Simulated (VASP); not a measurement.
# P2W with r2SCAN: from relaxation to properties, part 3 of 5

What structure and properties does r2SCAN give P2W, and how near are they to the measured ones? The start is a cell from a database of measured crystal structures.

VASP 6.6.1, plane waves and PAW; the level of theory is named at each step.

So far. Step 3 (Single point with fields (r2SCAN)): In this run the pressure is 0.00 GPa, small enough to go on. Step 4 (Bands along the symmetry lines (r2SCAN)): There is no gap at this level. The relaxed cell has a, b, c = 3.179, 11.159, 4.977 Å (conventional setting).

### Step 5. Density of states (r2SCAN)

Level of this step: r2SCAN; plane waves and PAW (P, W) (VASP).

A density of states needs more k-points than a total energy; ISMEAR = -5 takes tetrahedra, and LORBIT projects the states on the PAW spheres. The mesh is finer than in the run before.

INCAR reads:

```
SYSTEM = P2W
PREC = Accurate
ENCUT = 400
EDIFF = 1E-06
NELM = 100
ISMEAR = -5
SIGMA = 0.05
LREAL = .FALSE.
ALGO = Normal
METAGGA = R2SCAN
LASPH = .TRUE.
NBANDS = 32
LORBIT = 11
LWAVE = .FALSE.
LCHARG = .FALSE.
KPAR = 4
NEDOS = 2001
```

POSCAR reads:

```
P2W
1.0
    1.5894167990     -5.5793642284      0.0000000000
    1.5894167990      5.5793642284      0.0000000000
    0.0000000000      0.0000000000      4.9769916048
P W
4 2
Direct
    0.5694726330      0.4305273670      0.1173327580
    0.4305273670      0.5694726330      0.6173327580
    0.7006275168      0.2993724832      0.8005766715
    0.2993724832      0.7006275168      0.3005766715
    0.9066241330      0.0933758670      0.9990905705
    0.0933758670      0.9066241330      0.4990905705
```

KPOINTS reads:

```
Automatic mesh
0
Gamma
13 13 8
0 0 0
```

The projector-augmented-wave data sets are P and W (PBE family, release 64).

Started as:

```bash
mpirun -np 4 vasp_std
```

What it wrote:

```text
[... set-up lines as in an earlier step ...]
 entering main loop
       N       E                     dE             d eps       ncg     rms          rms(c)
DAV:   1    -0.110748426543E+02   -0.11075E+02   -0.11792E+04 15680   0.747E+02
DAV:   2    -0.138684310048E+03   -0.12761E+03   -0.11786E+03 18568   0.186E+02
DAV:   3    -0.145300318810E+03   -0.66160E+01   -0.64364E+01 21096   0.385E+01
DAV:   4    -0.145383191209E+03   -0.82872E-01   -0.82822E-01 18840   0.497E+00
DAV:   5    -0.145384507162E+03   -0.13160E-02   -0.13185E-02 21208   0.574E-01    0.335E+01
DAV:   6    -0.141285732122E+03    0.40988E+01   -0.28319E+00 20800   0.908E+00    0.152E+01
DAV:   7    -0.141289723088E+03   -0.39910E-02   -0.62751E-01 19760   0.543E+00    0.980E+00
DAV:   8    -0.141267389477E+03    0.22334E-01   -0.11785E-01 20872   0.210E+00    0.860E-01
DAV:   9    -0.141267145775E+03    0.24370E-03   -0.12944E-02 18768   0.642E-01    0.727E-01
DAV:  10    -0.141267786331E+03   -0.64056E-03   -0.24974E-03 20848   0.209E-01    0.324E-01
DAV:  11    -0.141267717312E+03    0.69019E-04   -0.21719E-04 18888   0.710E-02    0.264E-01
DAV:  12    -0.141267761477E+03   -0.44165E-04   -0.89316E-05 19936   0.559E-02    0.221E-02
DAV:  13    -0.141267764375E+03   -0.28980E-05   -0.58404E-06 19032   0.155E-02    0.131E-02
DAV:  14    -0.141267760453E+03    0.39216E-05   -0.97119E-07 12704   0.571E-03    0.347E-03
DAV:  15    -0.141267761301E+03   -0.84806E-06   -0.14823E-07 11392   0.255E-03
   1 F= -.14126776E+03 E0= -.14126776E+03  d E =0.000000E+00
 -----------------------------------------------------------------------------
|                                                                             |
|           W    W    AA    RRRRR   N    N  II  N    N   GGGG   !!!           |
|           W    W   A  A   R    R  NN   N  II  NN   N  G    G  !!!           |
|           W    W  A    A  R    R  N N  N  II  N N  N  G       !!!           |
|           W WW W  AAAAAA  RRRRR   N  N N  II  N  N N  G  GGG   !            |
|           WW  WW  A    A  R   R   N   NN  II  N   NN  G    G                |
|           W    W  A    A  R    R  N    N  II  N    N   GGGG   !!!           |
|                                                                             |
|     Tetrahedron method does not include variations of the Fermi             |
|     occupations, so forces and stress will be inaccurate. We suggest        |
|     using a different smearing scheme ISMEAR = 1 or 2 for metals in         |
|     relaxations.                                                            |
|                                                                             |
 -----------------------------------------------------------------------------
```

Wall time 11 min (4 MPI ranks of AMD EPYC 7R13 (Zen 3), shared host); peak memory 1.9 GiB.

OUTCAR, selected parts (step 5):

```text
   k-points           NKPTS =    245   k-points in BZ     NKDIM =    245   number of bands    NBANDS=     32

   NELECT =      32.0000    total number of electrons

 E-fermi :   9.1302

 k-point     1 :       0.0000    0.0000    0.0000
  band No.  band energies     occupation
    ...
     12       6.4200      2.00000
     13       6.7399      2.00000
     14       7.4965      2.00000
     15       7.9314      2.00000
     16       8.0249      2.00000
     17       9.4531      0.00000
     18      10.3941      0.00000
     19      10.5506      0.00000
     20      11.2862      0.00000
     21      11.9937      0.00000
    ...

  Total       -0.2096331      0.0416240      0.1263864      0.0000000      0.0000000      0.0000000
  in kB       -3.8049685      0.7555017      2.2939895      0.0000000      0.0000000      0.0000000
  external PRESSURE =      -0.2518258 kB  Pullay stress =       0.0000000 kB

 POSITION                                       TOTAL-FORCE (eV/Angst)
 -----------------------------------------------------------------------------------
      1.58942     -0.77523      0.58396         0.000000      0.015456     -0.012788
      1.58942      0.77523      3.07246         0.000000     -0.015456     -0.012788
      1.58942     -2.23875      3.98446         0.000000      0.002122      0.015008
      1.58942      2.23875      1.49597         0.000000     -0.002122      0.015008
      1.58942     -4.53741      4.97247         0.000000      0.012175     -0.002220
      1.58942      4.53741      2.48397         0.000000     -0.012175     -0.002220
 -----------------------------------------------------------------------------------
    total drift:                               -0.000000     -0.000000     -0.000133

  FREE ENERGIE OF THE ION-ELECTRON SYSTEM (eV)
  ---------------------------------------------------
  free  energy   TOTEN  =      -141.2677613012 eV

  energy  without entropy=     -141.2677613012  energy(sigma->0) =     -141.26776130

[... 7 parts as in an earlier step ...]

[... 9 further parts left out ...]
```

With tetrahedra the forces and stress of a metal are not exact derivatives of the energy.

This step gave:

```yaml
scf_cycles: 15
irreducible_k_points: 245
free_energy_toten: -141.2678 eV
fermi_energy: 9.130 eV
pressure: -0.02518 GPa
dos_at_the_fermi_level: 1.019 states/eV/cell
```

The density of states has structure finer than the step of the table below, so its rows give means over 0.5 eV, whole bins alone (the curve runs from -12.0 to 4.08 eV). Peaks (eV: height): total -4.36: 4.83, -3.53: 6.04, -3.23: 5.58, 2.59: 5.09; W d -3.53: 2.11, -1.07: 2.40, 2.59: 2.76, 3.18: 2.34; P p -4.95: 1.10, -4.36: 1.30, -3.53: 1.63, -3.23: 1.45; W p -4.95: 0.197, -4.36: 0.220, -3.61: 0.329, -3.23: 0.316; P s -10.33: 1.69, -10.10: 1.98, 3.33: 0.296.

States under -12.0 eV and over 4.1 eV are left out. Table of density of states by energy, zero at the Fermi level; means over each step; values in states/eV/cell:

```tsv
energy (eV)	total	W d	P p	W p	P s	W s
-11.5	0.745	0.0416	0.0447	0.0243	0.281	0.0913
-11.0	1.60	0.111	0.0859	0.0728	0.655	0.126
-10.5	2.88	0.315	0.139	0.122	1.26	0.125
-10.0	2.39	0.310	0.114	0.111	1.07	0.0517
-9.5	0.0132	0.00120	6.1e-4	8.6e-4	0.00606	1.7e-4
-9.0	0	0	0	0	0	0
-8.5	0.0353	0.00344	0.00882	4.3e-4	7.8e-4	0.00677
-8.0	0.662	0.0705	0.169	0.0212	0.0259	0.0902
-7.5	2.53	0.360	0.692	0.0989	0.0821	0.221
-7.0	2.78	0.470	0.760	0.101	0.102	0.165
-6.5	2.10	0.411	0.555	0.0774	0.0932	0.142
-6.0	3.40	0.778	0.876	0.152	0.144	0.176
-5.5	1.95	0.498	0.495	0.0938	0.0702	0.0928
-5.0	3.08	0.826	0.821	0.142	0.0831	0.109
-4.5	3.61	1.10	0.954	0.167	0.0848	0.0913
-4.0	4.78	1.64	1.26	0.241	0.0716	0.0781
-3.5	5.25	1.88	1.38	0.273	0.0591	0.0559
-3.0	4.73	1.74	1.22	0.272	0.0445	0.0498
-2.5	2.59	1.01	0.619	0.151	0.0247	0.0330
-2.0	2.43	1.07	0.480	0.128	0.0255	0.0258
-1.5	3.02	1.58	0.403	0.128	0.0288	0.0153
-1.0	3.07	1.81	0.352	0.0788	0.0294	0.0140
-0.5	1.56	1.04	0.123	0.0327	0.0160	0.00796
0.0	0.933	0.590	0.0811	0.0280	0.0102	0.00666
0.5	0.912	0.450	0.147	0.0199	0.0292	0.0175
1.0	2.12	0.990	0.354	0.0592	0.0781	0.0441
1.5	3.11	1.44	0.451	0.0714	0.160	0.0640
2.0	3.42	1.68	0.466	0.0702	0.162	0.0631
2.5	4.36	2.32	0.544	0.0729	0.188	0.0775
3.0	4.18	2.18	0.496	0.0724	0.231	0.105
3.5	4.04	1.86	0.513	0.0923	0.254	0.150
```

The finer mesh and the other smearing move the Fermi level by +0.02 eV from the 9×9×6 run, a small shift, which tests the Fermi level alone. Of the states within 0.3 eV of the Fermi level, the largest shares in the PAW spheres are W d 63 % and P p 9 %. The rest lies in smaller channels or between the spheres.

(Continued in part 4 of 5.)

[Lines on the potential files, build, host, timing and source positions are cut from VASP's logs without a mark.]

[Logs are printed without paths, hosts, clocks, repeated set-up lines and the standing remarks that a program may print on its own settings, such as how far it seeks lower states.]

[Hosts, paths, dates, database ids (printed as entryN), source tags and the programs' standing remarks are cut or masked in the printed files.]

[A measured line is paired with the nearest computed mode of its activity, which favours agreement.]

[In band tables of VASP the shares of atoms and orbitals are scaled to a sum of 1 inside the atoms' spheres.]
